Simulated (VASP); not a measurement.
## MnS: pressure against volume scale, fitted and tested on a withheld row

The database entry behind the starting cell differs from later determinations by our own check (an axis about 0.2 % short against later determinations), so it need not match the best structure at ambient conditions.

System: MnS, 2 Mn and 2 S in the cell, space group R-3m. From the study “A VASP study of MnS (PBE + D3(BJ) + U): structure first, properties next”.

Method: PBE with D3(BJ), DFT+U (Mn d 3 eV), spin-polarised from an antiferromagnetic start; plane waves and PAW (Mn_pv, S) (VASP 6.6.1). Settings shared by all rows: PAW datasets (Mn_pv, S), PAW release PBE 64, 8×8×8 k-mesh, ENCUT 400 eV, ISMEAR 0, SIGMA 0.05 eV, starting moments 4.426 -4.426 0 0 μB. Of 3 collinear starts at PBE + D3(BJ) + U, the lowest ends antiferromagnetic, q = (0, 0, 1/2); experiment finds antiferromagnetic order below 150 K (arxiv:1108.4537), whose pattern may be longer, canted or incommensurate, which these cells can't show. Semilocal functionals usually underestimate gaps. Only a few collinear orders were tried, on the cell as listed. No search among competing phases was made, and a listed structure need not be the one stable at ambient conditions. All values are for a static lattice at zero temperature.

Results; the value marked ? is withheld:

| volume scale | pressure (GPa) |
| --- | --- |
| 0.94 | ? |
| 0.96 | 3.70 |
| 0.98 | 1.72 |
| 1 | -0.06 |
| 1.02 | -1.68 |
| 1.04 | -3.14 |
| 1.06 | -4.48 |

**Question.** Choose a law, fit it, and give the withheld pressure (volume scale = 0.94).

**Law.** The bulk modulus is B = −dP/d ln V, and it changes with volume, so the pressure is fitted as a parabola in u = ln(V/1). In symbols, P = c0 + c1 u + c2 u², with pressure in GPa.

**Fit.** Least squares on 6 rows gives c0 = -0.057949, c1 = -85.249 and c2 = 162.758.

| volume scale | u | computed | fit | computed − fit |
| --- | --- | --- | --- | --- |
| 0.96 | -0.040822 | 3.70 | 3.693 | 0.007 |
| 0.98 | -0.020203 | 1.72 | 1.731 | -0.011 |
| 1 | 0 | -0.06 | -0.058 | -0.002 |
| 1.02 | 0.019803 | -1.68 | -1.682 | 0.002 |
| 1.04 | 0.039221 | -3.14 | -3.151 | 0.011 |
| 1.06 | 0.058269 | -4.48 | -4.473 | -0.007 |

At V = 1, where u = 0, the slope gives B = −dP/d ln V = 85.2 GPa. The fit crosses zero pressure at u = -6.8e-4, V = 0.9993.

Shape and fractional positions are held, so this modulus can lie above that of a cell free to relax.

**Prediction.** At volume scale = 0.94, u = -0.061875, so the law predicts 5.840 GPa. The computed value is 5.88 GPa, 0.040 above the prediction (0.7 % of it). The row lies beyond the fitted rows, so this is an extrapolation. The miss is 5.3 times the rms residual of the fit, 0.008.

Wall times in the study that this comes from, which may hold more runs than are used here (VASP, SCF, PBE+U+D3(BJ), spin-polarised, MnS, 4 atoms, k-mesh 8×8×8, cutoff 400 eV): 7 runs, 24 to 40 s each, on 4 MPI ranks of Intel Xeon Platinum 8559C (Emerald Rapids), shared host.

[Hosts, paths, dates, database ids (printed as entryN), source tags and the programs' standing remarks are cut or masked in the printed files.]

[A measured line is paired with the nearest computed mode of its activity, which favours agreement.]

[In band tables of VASP the shares of atoms and orbitals are scaled to a sum of 1 inside the atoms' spheres.]
